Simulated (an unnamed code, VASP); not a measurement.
# SiS2 (Ibam): VASP beside the unnamed code

One calculation is typed for both programs; each brings its own data sets. How far apart do they land? The cell is taken from a series of runs on this material, whose earlier steps may have relaxed, scaled, displaced or heated it; both programs get it as it stands.

Method: plane waves, with VASP 6.6.1 beside it; r2SCAN, in the unnamed code.

### Step 1. Set-up

The structure is orthorhombic, space group Ibam (No. 72). The conventional cell has a = 5.749 Å, b = 9.821 Å, c = 5.549 Å, α = 90.00°, β = 90.00°, γ = 90.00°. Nearest to Si lie 4 S at 2.13 Å. S has 2 Si at 2.13 Å nearest. Farther neighbours and most contacts between anions are not listed.

Coordinates:

```cif
data_structure
_symmetry_space_group_name_H-M 'P 1'
_symmetry_Int_Tables_number 1
_cell_length_a 6.3304
_cell_length_b 6.3304
_cell_length_c 6.3304
_cell_angle_alpha 125.984
_cell_angle_beta 78.263
_cell_angle_gamma 128.014
_cell_volume 156.65
loop_
_atom_site_label
_atom_site_type_symbol
_atom_site_fract_x
_atom_site_fract_y
_atom_site_fract_z
_atom_site_occupancy
Si1 Si 0.75000 0.75000 0.00000 1
Si2 Si 0.25000 0.25000 0.00000 1
S3 S 0.88475 0.79856 0.68331 1
S4 S 0.11525 0.20144 0.31669 1
S5 S 0.61525 0.29856 0.91382 1
S6 S 0.38475 0.70144 0.08618 1
```

### Step 2. VASP: relaxation of cell and atoms, r2SCAN

The relaxed volume is the usual yardstick between codes: in a stiff, nearly cubic crystal its relative difference is about their pressure difference at one cell divided by the bulk modulus.

Lines of VASP's logs that name or quote its potential files are left out.

INCAR

```
SYSTEM = SiS2
PREC = Accurate
ENCUT = 550
EDIFF = 1E-07
NELM = 120
ISMEAR = -1
SIGMA = 0.01
LREAL = .FALSE.
ALGO = Normal
METAGGA = R2SCAN
LASPH = .TRUE.
NBANDS = 22
LORBIT = 11
LWAVE = .FALSE.
LCHARG = .FALSE.
ISIF = 3
IBRION = 2
NSW = 80
EDIFFG = -0.005
GGA_COMPAT = .FALSE.
NELMIN = 4
EFERMI = MIDGAP
LMIXTAU = .TRUE.
KPAR = 2
```

POSCAR

```
SiS2
1.0
   -2.8746900000      4.9104520000      2.7743530000
    2.8746900000     -4.9104520000      2.7743530000
    2.8746900000      4.9104520000     -2.7743530000
Si S
2 4
Direct
    0.7499999099      0.7499999099      0.0000000000
    0.2499999099      0.2499999099      0.0000000000
    0.8847451314      0.7985647148      0.6833098462
    0.1152548686      0.2014352852      0.3166901538
    0.6152548686      0.2985647148      0.9138195834
    0.3847451314      0.7014352852      0.0861804166
```

KPOINTS

```
Automatic mesh
0
Gamma
7 7 7
0 0 0
```

Potentials, in the order of the species: Si and S (PBE family, release 64).

The run is started by

```sh
$ mpirun -np 2 vasp_std
```

Numbers of over 12 decimals in the logs are rounded to 6 here.

What it wrote:

```text
[banner, memory and clock lines left out]
running    2 mpi-ranks, on    1 nodes
 distrk:  each k-point on    1 cores,    2 groups
 distr:  one band on    1 cores,    1 groups

 POSCAR found type information on POSCAR SiS
 POSCAR found :  2 types and       6 ions
|                                                                             |
|               ----> ADVICE to this user running VASP <----                  |
|                                                                             |
|     You enforced a specific xc type in the INCAR file but a different       |
|     [... a line on the potential file left out ...]
|     I HOPE YOU KNOW WHAT YOU ARE DOING!                                     |
|                                                                             |

 LDA part: xc-table for (None), standard interpolation
 POSCAR, INCAR and KPOINTS ok, starting setup
 FFT: planning ... GRIDC
 FFT: planning ... GRID_SOFT
 FFT: planning ... GRID
 WAVECAR not read
 entering main loop
       N       E                     dE             d eps       ncg     rms          rms(c)
DAV:   1     0.141900320184E+03    0.14190E+03   -0.13615E+04  2816   0.129E+03
DAV:   2    -0.466713272965E+02   -0.18857E+03   -0.18025E+03  4010   0.209E+02
DAV:   3    -0.609110181051E+02   -0.14240E+02   -0.14142E+02  3572   0.643E+01
DAV:   4    -0.612059298747E+02   -0.29491E+00   -0.29428E+00  3598   0.109E+01
DAV:   5    -0.612148268896E+02   -0.88970E-02   -0.88940E-02  3636   0.186E+00    0.187E+01
DAV:   6    -0.558128694447E+02    0.54020E+01   -0.21809E+00  3458   0.902E+00    0.139E+01
DAV:   7    -0.514806180608E+02    0.43323E+01   -0.13378E+00  3362   0.825E+00    0.138E+00
DAV:   8    -0.545056993419E+02   -0.30251E+01   -0.16090E+00  3146   0.866E+00    0.188E+00
DAV:   9    -0.537106820603E+02    0.79502E+00   -0.24863E-01  3302   0.450E+00    0.123E+00
DAV:  10    -0.541742888514E+02   -0.46361E+00   -0.20421E-01  2936   0.443E+00    0.479E-01
DAV:  11    -0.541756778404E+02   -0.13890E-02   -0.27245E-02  3524   0.138E+00    0.175E-01
DAV:  12    -0.541757077006E+02   -0.29860E-04   -0.47711E-03  3350   0.687E-01    0.148E-01
DAV:  13    -0.541759181161E+02   -0.21042E-03   -0.13720E-03  3572   0.359E-01    0.921E-02
DAV:  14    -0.541754472936E+02    0.47082E-03   -0.37359E-03  3254   0.572E-01    0.588E-02
DAV:  15    -0.541772333558E+02   -0.17861E-02   -0.99509E-04  3314   0.302E-01    0.463E-02
DAV:  16    -0.541773863576E+02   -0.15300E-03   -0.14190E-04  3542   0.104E-01    0.897E-03
DAV:  17    -0.541773884822E+02   -0.21245E-05   -0.17658E-05  3524   0.370E-02    0.177E-02
DAV:  18    -0.541773930398E+02   -0.45576E-05   -0.27367E-06  3548   0.172E-02    0.150E-02
DAV:  19    -0.541774002907E+02   -0.72509E-05   -0.29948E-06  3536   0.142E-02    0.680E-03
DAV:  20    -0.541774025103E+02   -0.22197E-05   -0.29138E-06  3470   0.156E-02    0.286E-03
DAV:  21    -0.541774028554E+02   -0.34513E-06   -0.37852E-07  3542   0.609E-03    0.195E-03
DAV:  22    -0.541774028436E+02    0.11876E-07   -0.22736E-08  2500   0.125E-03
   1 F= -.54177403E+02 E0= -.54177403E+02  d E =-.541774E+02
[... from here on, the cycles between the ionic steps are left out ...]
   2 F= -.54177602E+02 E0= -.54177602E+02  d E =-.199417E-03
   6 F= -.54177699E+02 E0= -.54177699E+02  d E =-.225297E-04
   7 F= -.54177762E+02 E0= -.54177762E+02  d E =-.852718E-04
   8 F= -.54177866E+02 E0= -.54177866E+02  d E =-.189627E-03
   9 F= -.54177991E+02 E0= -.54177991E+02  d E =-.314549E-03
  10 F= -.54177919E+02 E0= -.54177919E+02  d E =-.242013E-03
  11 F= -.54178015E+02 E0= -.54178015E+02  d E =-.338387E-03
  12 F= -.54178019E+02 E0= -.54178019E+02  d E =-.384658E-05
 trial-energy change:   -0.000004  1 .order   -0.000003   -0.000083    0.000077
 step:   0.4128(harm=  0.4079)  dis= 0.00014  next Energy=   -54.178037 (dE=-0.220E-04)
 bond charge predicted
       N       E                     dE             d eps       ncg     rms          rms(c)
DAV:   1    -0.541780570536E+02   -0.37937E-04   -0.71973E-04  3374   0.145E-01    0.395E-02
DAV:   2    -0.541780439355E+02    0.13118E-04   -0.42751E-05  3272   0.369E-02    0.225E-02
DAV:   3    -0.541780391240E+02    0.48115E-05   -0.19466E-05  3278   0.224E-02    0.463E-03
DAV:   4    -0.541780385407E+02    0.58327E-06   -0.11211E-06  3488   0.917E-03    0.451E-03
DAV:   5    -0.541780373297E+02    0.12111E-05   -0.10634E-06  3026   0.853E-03    0.218E-03
DAV:   6    -0.541780371159E+02    0.21377E-06   -0.12039E-06  2948   0.986E-03    0.661E-04
DAV:   7    -0.541780371518E+02   -0.35935E-07   -0.56646E-07  2924   0.699E-03
  13 F= -.54178037E+02 E0= -.54178037E+02  d E =-.218928E-04
 curvature:  -0.24 expect dE=-0.468E-06 dE for cont linesearch -0.954E-09
 trial: gam= 0.01612 g(F)=  0.141E-06 g(S)=  0.180E-05 ort = 0.704E-06 (trialstep = 0.710E+00)
 search vector abs. value=  0.200E-05
 reached required accuracy - stopping structural energy minimisation
```

OUTCAR, selected parts (step 2):

```text
ion  position               nearest neighbor table
   1  0.750  0.750  0.000-   5 2.13   6 2.13   4 2.13   3 2.13   2 2.77   2 2.77
   2  0.250  0.250  0.000-   3 2.13   4 2.13   5 2.13   6 2.13   1 2.77   1 2.77
   3  0.885  0.799  0.683-   2 2.13   1 2.13
   4  0.115  0.201  0.317-   2 2.13   1 2.13
   5  0.615  0.299  0.914-   1 2.13   2 2.13
   6  0.385  0.701  0.086-   1 2.13   2 2.13

  LATTYP: Found a body centered orthorhombic cell.
 ALAT       =     5.5487060000
 B/A-ratio  =     1.0361659097
 C/A-ratio  =     1.7699449205

 Subroutine GETGRP returns: Found  8 space group operations
 (whereof  4 operations were pure point group operations)

The static configuration has the point symmetry C_2h.
 The point group associated with its full space group is D_2h.

 Found     64 irreducible k-points:

   k-points           NKPTS =     64   k-points in BZ     NKDIM =     64   number of bands    NBANDS=     22

   dimension x,y,z NGX =    48 NGY =   48 NGZ =   48
   dimension x,y,z NGXF=    96 NGYF=   96 NGZF=   96

   ENCUT  =  550.0 eV  40.42 Ry    6.36 a.u.  12.11 12.11 12.11*2*pi/ulx,y,z

   NELECT =      32.0000    total number of electrons

 k-points in reciprocal lattice and weights: Automatic mesh
   0.00000000  0.00000000  0.00000000       0.003
   0.14285714  0.00000000  0.00000000       0.012
   0.28571429  0.00000000  0.00000000       0.012
   0.42857143  0.00000000  0.00000000       0.012
  -0.00000000  0.14285714  0.00000000       0.012
   0.14285714  0.14285714  0.00000000       0.023
   0.28571429  0.14285714  0.00000000       0.023
   0.42857143  0.14285714  0.00000000       0.023
  -0.42857143  0.14285714  0.00000000       0.023
[...]
0.42857143 -0.42857143  0.42857143       0.006
  -0.42857143 -0.42857143  0.42857143       0.006

 average (electrostatic) potential at core
       1 -91.1094       2 -91.1094       3 -92.1298       4 -92.1298       5 -92.1298
       6 -92.1298

 E-fermi :   2.9499

 k-point     1 :       0.0000    0.0000    0.0000
  band No.  band energies     occupation
    ...
     12      -0.6495      2.00000
     13      -0.4236      2.00000
     14       0.3499      2.00000
     15       0.4354      2.00000
     16       0.8827      2.00000
     17       5.3989      0.00000
     18       5.8307      0.00000
     19       5.8742      0.00000
     20       7.1902      0.00000
     21       7.8025      0.00000
    ...

 k-point     2 :       0.1429    0.0000    0.0000
  band No.  band energies     occupation
    ...
     12      -0.7701      2.00000
     13      -0.5785      2.00000
     14       0.3236      2.00000
     15       0.3905      2.00000
     16       0.7747      2.00000
     17       5.5665      0.00000
     18       5.6387      0.00000
     19       6.2219      0.00000
     20       7.0237      0.00000
     21       7.7722      0.00000
    ...

 k-point     3 :       0.2857    0.0000    0.0000
  band No.  band energies     occupation
    ...
     12      -0.7720      2.00000
     13      -0.3219      2.00000
     14       0.3179      2.00000
     15       0.3415      2.00000
     16       0.5590      2.00000
     17       5.1942      0.00000
     18       6.0529      0.00000
     19       6.1939      0.00000
     20       6.8092      0.00000
     21       7.3349      0.00000
    ...

  Total       -0.0020344     -0.0049355      0.0139771      0.0000000      0.0000000      0.0000000
  in kB       -0.0205754     -0.0499168      0.1413608      0.0000000      0.0000000      0.0000000
  external PRESSURE =       0.0236229 kB  Pullay stress =       0.0000000 kB

  energy-cutoff  :      550.00
  volume of cell :      158.42
      direct lattice vectors                 reciprocal lattice vectors
    -2.889748494  4.947307798  2.770191485     0.000000000  0.101065068  0.180492938
     2.889748494 -4.947307798  2.770191485     0.173025438  0.000000000  0.180492938
     2.889748494  4.947307798 -2.770191485     0.173025438  0.101065068  0.000000000

 POSITION                                       TOTAL-FORCE (eV/Angst)
 -----------------------------------------------------------------------------------
      0.00000      0.00000      4.15529        -0.000000      0.000000     -0.000000
      0.00000      0.00000      1.38510        -0.000000      0.000000     -0.000000
      1.73279      3.81246      2.77019         0.000130      0.000845      0.000000
      1.15696      1.13485     -0.00000        -0.000130     -0.000845      0.000000
      1.73279      6.08216      0.00000         0.000130     -0.000845     -0.000000
      1.15696     -1.13485      2.77019        -0.000130      0.000845      0.000000
 -----------------------------------------------------------------------------------
    total drift:                               -0.000151     -0.000060     -0.000655

  FREE ENERGIE OF THE ION-ELECTRON SYSTEM (eV)
  ---------------------------------------------------
  free  energy   TOTEN  =       -54.1780371518 eV

  energy  without entropy=      -54.1780371518  energy(sigma->0) =      -54.17803715

 reached required accuracy - stopping structural energy minimisation

 total charge
# of ion       s       p       d       tot
------------------------------------------
    1        0.692   0.875   0.000   1.567
    2        0.692   0.875   0.000   1.567
    3        1.340   2.438   0.000   3.778
    4        1.340   2.438   0.000   3.778
    5        1.340   2.438   0.000   3.778
    6        1.340   2.438   0.000   3.778
--------------------------------------------------
tot          6.744  11.503   0.000  18.247

[... 3 further parts left out ...]
```

CONTCAR:

```
SiS2
   1.00000000000000
    -2.8897484941428138    4.9473077983085370    2.7701914854955598
     2.8897484941428138   -4.9473077983085370    2.7701914854955598
     2.8897484941428138    4.9473077983085370   -2.7701914854955598
  Si              S
     2     4
Direct
     0.7499999098999979    0.7499999098999979    0.0000000000000000
     0.2499999098999979    0.2499999098999979    0.0000000000000000
     0.8853062439722144    0.7998161342587424    0.6851223782309500
     0.1146937560277855    0.2001838657412573    0.3148776217690499
     0.6146937560277856    0.2998161342587427    0.9145098902865283
     0.3853062439722145    0.7001838657412576    0.0854901097134719
```

(Continued in part 2 of 2.)

[Lines on the potential files, build, host, timing and source positions are cut from VASP's logs without a mark.]

[Logs are printed without paths, hosts, clocks, repeated set-up lines and the standing remarks that a program may print on its own settings, such as how far it seeks lower states.]

[Hosts, paths, dates, database ids (printed as entryN), source tags and the programs' standing remarks are cut or masked in the printed files.]

[VASP runs that did not converge can be left out without a line of their own.]
